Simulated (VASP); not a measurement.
## Dynamics of WC (Qusongite) at finite temperature

Wanted: temperature and structure of WC (Qusongite) along a short trajectory. The start is a cell from a database of measured crystal structures.

Calculated with VASP 6.6.1; LDA; plane waves and PAW (W, C).

This is a report of a sequence of runs, with most program output left out.

## (1) The structure

The structure is hexagonal, space group P-6m2 (No. 187). The conventional cell has a = 2.907 Å, b = 2.907 Å, c = 2.837 Å, α = 90.00°, β = 90.00°, γ = 120.00°. W has 6 C at 2.20 Å nearest. C has 6 W at 2.20 Å nearest. Farther neighbours are not listed.

Structure file:

```cif
data_structure
_symmetry_space_group_name_H-M 'P-6m2'
_symmetry_Int_Tables_number 187
_cell_length_a 2.9065
_cell_length_b 2.9065
_cell_length_c 2.8366
_cell_angle_alpha 90.000
_cell_angle_beta 90.000
_cell_angle_gamma 120.000
_cell_volume 20.75
loop_
_atom_site_label
_atom_site_type_symbol
_atom_site_symmetry_multiplicity
_atom_site_Wyckoff_symbol
_atom_site_fract_x
_atom_site_fract_y
_atom_site_fract_z
_atom_site_occupancy
W1 W 1 a 0.00000 0.00000 0.00000 1
C1 C 1 f 0.66667 0.33333 0.50000 1
```

## (2) Relax the host

Cell and atoms are relaxed first, so that later runs start from this functional's own cell.

INCAR reads:

```
SYSTEM = WC
PREC = Accurate
ENCUT = 520
EDIFF = 1E-06
NELM = 120
ISMEAR = 0
SIGMA = 0.1
LREAL = .FALSE.
ALGO = Normal
GGA = CA
NBANDS = 11
LASPH = .TRUE.
LORBIT = 11
LWAVE = .FALSE.
LCHARG = .FALSE.
KPAR = 4
IBRION = 2
NSW = 40
ISIF = 3
EDIFFG = -0.02
POTIM = 0.4
```

POSCAR reads:

```
WC
1.0
    2.9065000000      0.0000000000      0.0000000000
   -1.4532500000      2.5171028361      0.0000000000
    0.0000000000      0.0000000000      2.8366000000
W C
1 1
Direct
    0.0000000000      0.0000000000      0.0000000000
    0.6666666667      0.3333333333      0.5000000000
```

KPOINTS reads:

```
Automatic mesh
0
Gamma
7 7 7
0 0 0
```

Potentials, in the order of the species: W and C (LDA family, release 64).

The run is started by

```console
$ mpirun -np 4 vasp_std
```

Wall time 11 s (4 MPI ranks of Intel Xeon Platinum 8259CL at 2.50GHz (Skylake/Cascade Lake), shared host); peak memory 0.53 GiB; 35 s of CPU time.

The k-mesh is coarse for a metal. The data set W keeps the semicore shell frozen, which is cheaper and a little less accurate. The run keeps the 12 symmetry operations of its start, so it cannot find a distortion of lower symmetry.

Relaxation path:

| step | energy less that of the first step (eV) | largest force (eV/Å) | pressure (GPa) | volume (Å³) |
| --- | --- | --- | --- | --- |
| 1 | 0.0000 | 0.0000 | -9.04 | 20.75 |
| 2 | 0.0535 | 0.0000 | 23.20 | 19.38 |
| 3 | -0.0126 | 0.0000 | -0.20 | 20.32 |
| 4 | -0.0127 | 0.0000 | -0.05 | 20.32 |
| 5 | -0.0126 | 0.0000 | 0.17 | 20.31 |
| 6 | -0.0126 | 0.0000 | -0.38 | 20.33 |
| 7 | -0.0127 | 0.0000 | -0.10 | 20.32 |

| conventional cell, symmetrised | before | after | change |
| --- | --- | --- | --- |
| a (Å) | 2.907 | 2.887 | -0.7 % |
| b (Å) | 2.907 | 2.887 | -0.7 % |
| c (Å) | 2.837 | 2.815 | -0.8 % |
| volume (Å³/atom) | 10.38 | 10.16 | -2.1 % |

Final coordinates:

```xyz
2
Lattice="2.8868 0.0000 0.0000 -1.4434 2.5001 0.0000 0.0000 0.0000 2.8151" Properties=species:S:1:pos:R:3 pbc="T T T"
W     0.0000    0.0000    0.0000
C     1.4434    0.8334    1.4076
```

This step gave:

| Quantity | Value |
| --- | --- |
| electronic cycles | 38 |
| electrons | 10 |
| free energy (TOTEN) | -24.80 eV |
| energy at zero smearing | -24.80 eV |
| Fermi energy | 8.643 eV |
| labelled metallic, from the levels on this mesh | yes |

The run ended after 7 ionic steps, 0.013 eV below its first step, once forces and stress met EDIFFG = -0.02.

## (3) Molecular dynamics

System of this step: WC (Qusongite). It takes space group P-6m2 (No. 187, hexagonal). Conventional cell: a = 2.887 Å, b = 2.887 Å, c = 2.815 Å, α = 90.00°, β = 90.00°, γ = 120.00°. Nearest to W lie 6 C at 2.18 Å. C has 6 W at 2.18 Å nearest. Farther neighbours are not listed.

Few k-points, a looser threshold and, at fixed cell, a modest cutoff make many steps affordable, at some cost in the accuracy of forces and more in that of pressure. The electronic smearing is set to the highest ionic temperature of the stage, and to no less than 300 K.

INCAR reads:

```
SYSTEM = WC
PREC = Normal
ENCUT = 520
EDIFF = 1E-04
NELM = 120
ISMEAR = -1
SIGMA = 0.0431
LREAL = Auto
ALGO = VeryFast
GGA = CA
NBANDS = 84
LASPH = .TRUE.
LWAVE = .FALSE.
LCHARG = .FALSE.
NCORE = 4
IBRION = 0
NSW = 210
POTIM = 1
TEBEG = 500
TEEND = 500
ISYM = 0
ISIF = 3
NELMIN = 4
MAXMIX = 40
NBLOCK = 1
RANDOM_SEED = 290723 0 0
NWRITE = 1
MDALGO = 3
LANGEVIN_GAMMA = 10 10
LANGEVIN_GAMMA_L = 10
PMASS = 100
PSTRESS = 0
```

POSCAR reads:

```
WC
1.0
    5.7736827054      0.0000000000      0.0000000000
   -2.8868413526      5.0001558962      0.0000000000
    0.0000000000      0.0000000000      8.4454327611
W C
12 12
Direct
    0.0000000000      0.0000000000      0.0000000000
    0.0000000000      0.0000000000      0.3333333333
    0.0000000000      0.0000000000      0.6666666667
    0.0000000000      0.5000000000      0.0000000000
    0.0000000000      0.5000000000      0.3333333333
    0.0000000000      0.5000000000      0.6666666667
    0.5000000000      0.0000000000      0.0000000000
    0.5000000000      0.0000000000      0.3333333333
    0.5000000000      0.0000000000      0.6666666667
    0.5000000000      0.5000000000      0.0000000000
    0.5000000000      0.5000000000      0.3333333333
    0.5000000000      0.5000000000      0.6666666667
    0.3333333333      0.1666666666      0.1666666667
    0.3333333333      0.1666666666      0.5000000000
    0.3333333333      0.1666666666      0.8333333333
    0.3333333333      0.6666666666      0.1666666667
    0.3333333333      0.6666666666      0.5000000000
    0.3333333333      0.6666666666      0.8333333333
    0.8333333333      0.1666666666      0.1666666667
    0.8333333333      0.1666666666      0.5000000000
    0.8333333333      0.1666666666      0.8333333333
    0.8333333333      0.6666666666      0.1666666667
    0.8333333333      0.6666666666      0.5000000000
    0.8333333333      0.6666666666      0.8333333333
```

KPOINTS reads:

```
Automatic mesh
0
Gamma
2 2 2
0 0 0
```

The run is started by

```console
$ mpirun -np 4 vasp_std
```

Run time: 33 min. Hardware: 4 MPI ranks; peak memory 0.75 GiB; 1.9 h of CPU time.

Under PSTRESS the energies of the steps are enthalpies, with the pressure-volume term.

The trajectory, sampled:

| time (fs) | T (K) | potential (meV/atom) |
| --- | --- | --- |
| 1.0 | 512 | 0.0 |
| 15.0 | 240 | 34.6 |
| 29.0 | 300 | 32.1 |
| 43.0 | 241 | 55.8 |
| 57.0 | 369 | 51.4 |
| 71.0 | 503 | 41.0 |
| 85.0 | 424 | 51.3 |
| 99.0 | 446 | 59.7 |
| 112.0 | 480 | 60.8 |
| 126.0 | 398 | 69.8 |
| 140.0 | 518 | 55.1 |
| 154.0 | 515 | 63.4 |
| 168.0 | 501 | 74.5 |
| 182.0 | 476 | 67.6 |
| 196.0 | 438 | 75.2 |
| 210.0 | 602 | 50.8 |

Positions (Å) and forces (eV/Å) at 210.0 fs:

```xyz
24
Lattice="5.761 -0.027 -0.047 -2.920 5.057 0.039 0.000 0.000 8.383" Properties=species:S:1:pos:R:3:forces:R:3 pbc="T T T"
W     2.852    4.986    0.170   -3.375    1.275   -0.610
W     2.735    4.933    2.952    0.955    2.350   -0.016
W     5.710   -0.012    5.710   -0.966   -0.492   -0.332
W     4.180    2.495    0.128    1.452   -1.189    0.674
W     4.239    2.474    2.934   -0.348   -0.521   -0.171
W     4.251    2.536    5.730   -0.479   -1.922   -0.341
W    -0.181    5.010    0.160    2.598    0.555    0.837
W    -0.091    5.016    2.985   -0.962   -0.532   -0.560
W    -0.132    5.020    5.806    1.372    0.778   -1.226
W     1.378    2.562    0.179   -1.525   -2.257   -0.603
W     1.345    2.428    2.933    0.229    1.300    0.542
W     1.343    2.531    5.799    0.253   -0.506   -2.012
C     1.368    0.745    1.547   -0.026    0.981    0.433
C     1.411    0.849    4.324   -0.674   -0.876    0.637
C     1.348    0.853    7.105    0.497   -0.121    0.876
C    -0.114    3.279    1.543    0.023    1.024    0.397
C    -0.037    3.342    4.291   -0.696   -0.013    1.563
C    -0.116    3.348    7.199    0.233    0.245   -0.600
C     4.158    0.811    1.546    1.280   -0.396   -0.595
C     4.245    0.770    4.272    0.224    0.663    1.377
C     4.297    0.830    7.170   -0.728   -0.336   -0.977
C     2.768    3.350    1.557    0.389   -0.751    0.038
C     2.791    3.323    4.332   -0.048   -0.097    0.330
C     2.791    3.334    7.116    0.273    0.749    0.264
```

This step gave:

```yaml
electronic_cycles: 856
electrons: 120
mean_temperature_over_the_second_half: 481.5 K
mean_potential_energy_over_the_second_half: -12.34 eV/atom
mean_volume: 10.20 Å³/atom
mean_pressure: 0.6848 GPa
```

Second half of the stage. Table of pair distribution g(r) by r; read off at these points:

| r (Å) | W-W | W-C | C-C |
| --- | --- | --- | --- |
| 0.04 | 0 | 0 | 0 |
| 0.21 | 0 | 0 | 0 |
| 0.39 | 0 | 0 | 0 |
| 0.56 | 0 | 0 | 0 |
| 0.64 | 0 | 0 | 0 |
| 0.81 | 0 | 0 | 0 |
| 0.99 | 0 | 0 | 0 |
| 1.16 | 0 | 0 | 0 |
| 1.33 | 0 | 0 | 0 |
| 1.50 | 0 | 0 | 0 |
| 1.67 | 0 | 0 | 0 |
| 1.84 | 0 | 0 | 0 |
| 1.93 | 0 | 0 | 0 |
| 2.10 | 0 | 5.84 | 0 |
| 2.27 | 0 | 5.00 | 0 |
| 2.44 | 0 | 0 | 0 |
| 2.61 | 0 | 0 | 0.172 |
| 2.79 | 4.58 | 0 | 3.64 |
| 2.87 | 8.67 | 0 | 8.01 |
| 2.96 | 4.32 | 0 | 4.93 |
| 3.04 | 0.458 | 0 | 0.624 |
| 3.21 | 0 | 0 | 0 |
| 3.39 | 0 | 0.047 | 0 |
| 3.56 | 0 | 2.67 | 0 |
| 3.73 | 0 | 1.52 | 0 |
| 3.90 | 0.848 | 0 | 1.68 |
| 4.07 | 6.85 | 0 | 5.48 |
| 4.16 | 0.903 | 0 | 1.77 |
| 4.33 | 0 | 0.024 | 0 |
| 4.50 | 0 | 3.23 | 0 |
| 4.67 | 0 | 4.89 | 0 |
| 4.84 | 0.158 | 0.098 | 0.215 |
| 5.01 | 1.99 | 0 | 1.79 |
| 5.19 | 0.07 | 0.057 | 0.198 |
| 5.36 | 0 | 1.69 | 0.019 |
| 5.44 | 0 | 1.28 | 0.04 |
| 5.61 | 1.39 | 0.009 | 1.43 |
| 5.79 | 4.62 | 0 | 4.60 |
| 5.96 | 0.025 | 0.446 | 0.109 |

From every step, with the plain mean of all displacements taken off; figures from the saved frames alone differ a little. The mean square displacement by time:

| time (fs) | W (Å²) | C (Å²) |
| --- | --- | --- |
| 5 | 3.0e-4 | 0.00165 |
| 10 | 9.0e-4 | 0.00405 |
| 15 | 0.0015 | 0.00425 |
| 20 | 0.0019 | 0.0027 |
| 25 | 0.0024 | 0.0018 |
| 30 | 0.003 | 0.0029 |
| 35 | 0.0035 | 0.0048 |
| 40 | 0.00395 | 0.0058 |
| 45 | 0.0042 | 0.00495 |
| 50 | 0.00425 | 0.00425 |
| 55 | 0.0042 | 0.0051 |
| 60 | 0.0039 | 0.0064 |
| 65 | 0.0036 | 0.0063 |
| 70 | 0.0033 | 0.0051 |
| 75 | 0.0032 | 0.0047 |
| 80 | 0.0032 | 0.00535 |
| 85 | 0.00335 | 0.00585 |
| 90 | 0.0036 | 0.0057 |
| 95 | 0.0039 | 0.0053 |
| 100 | 0.004 | 0.0054 |
| 105 | 0.004 | 0.0057 |
| 110 | 0.0038 | 0.00620 |
| 115 | 0.00385 | 0.0069 |
| 120 | 0.00395 | 0.00725 |
| 125 | 0.0039 | 0.0063 |
| 130 | 0.0036 | 0.0045 |
| 135 | 0.0033 | 0.0043 |
| 140 | 0.0032 | 0.0064 |
| 145 | 0.0032 | 0.00885 |
| 150 | 0.00335 | 0.00825 |
| 155 | 0.0035 | 0.00525 |
| 160 | 0.0036 | 0.0042 |
| 165 | 0.0038 | 0.0067 |
| 170 | 0.0041 | 0.0091 |
| 175 | 0.0045 | 0.0091 |
| 180 | 0.0045 | 0.008 |
| 185 | 0.0044 | 0.00675 |
| 190 | 0.0043 | 0.00715 |
| 195 | 0.0044 | 0.0086 |
| 200 | 0.0043 | 0.0082 |
| 205 | 0.004 | 0.0054 |

## (4) Molecular dynamics, bad settings

INCAR reads:

```
SYSTEM = WC
PREC = Normal
ENCUT = 520
EDIFF = 0.1
NELM = 60
ISMEAR = -1
SIGMA = 0.0431
LREAL = Auto
ALGO = Fast
GGA = CA
NBANDS = 84
LASPH = .TRUE.
LWAVE = .FALSE.
LCHARG = .FALSE.
NCORE = 4
IBRION = 0
NSW = 30
POTIM = 1
TEBEG = 600
MDALGO = 1
ANDERSEN_PROB = 0
ISYM = 0
NWRITE = 1
NELMIN = 2
```

POSCAR is that of step 3.

KPOINTS is that of step 3.

The run is started by

```console
$ mpirun -np 4 vasp_std
```

Elapsed: 3.1 min, on 4 MPI ranks; peak memory 0.75 GiB.

The fault in the input: electronic steps stopped far too early. The run ended without an error.

## (5) Summary of results

```
stage 1 (npt, 500 to 500 K) : mean temperature over the second half 482 K, mean pressure 0.685 GPa, mean volume 10.2 Å³/atom
```

**Reading.** Over the second half of the last stage the temperature averages 482 K, against a target of 500 K at its end. The stage lasts 209 fs, and over its second half the mean square displacements average 0.0039 Å² for W and 0.0068 Å² for C. In the last stage all atoms vibrate about fixed places. The run is short and the cell small, so averages carry sampling noise and a crystal can overheat past its melting point. Pair distances beyond half the cell's width count periodic images.

[Lines on the potential files, build, host, timing and source positions are cut from VASP's logs without a mark.]

[Logs are printed without paths, hosts, clocks, repeated set-up lines and the standing remarks that a program may print on its own settings, such as how far it seeks lower states.]

[Hosts, paths, dates, database ids (printed as entryN), source tags and the programs' standing remarks are cut or masked in the printed files.]

[Runs that stopped without an error message from VASP are left out.]
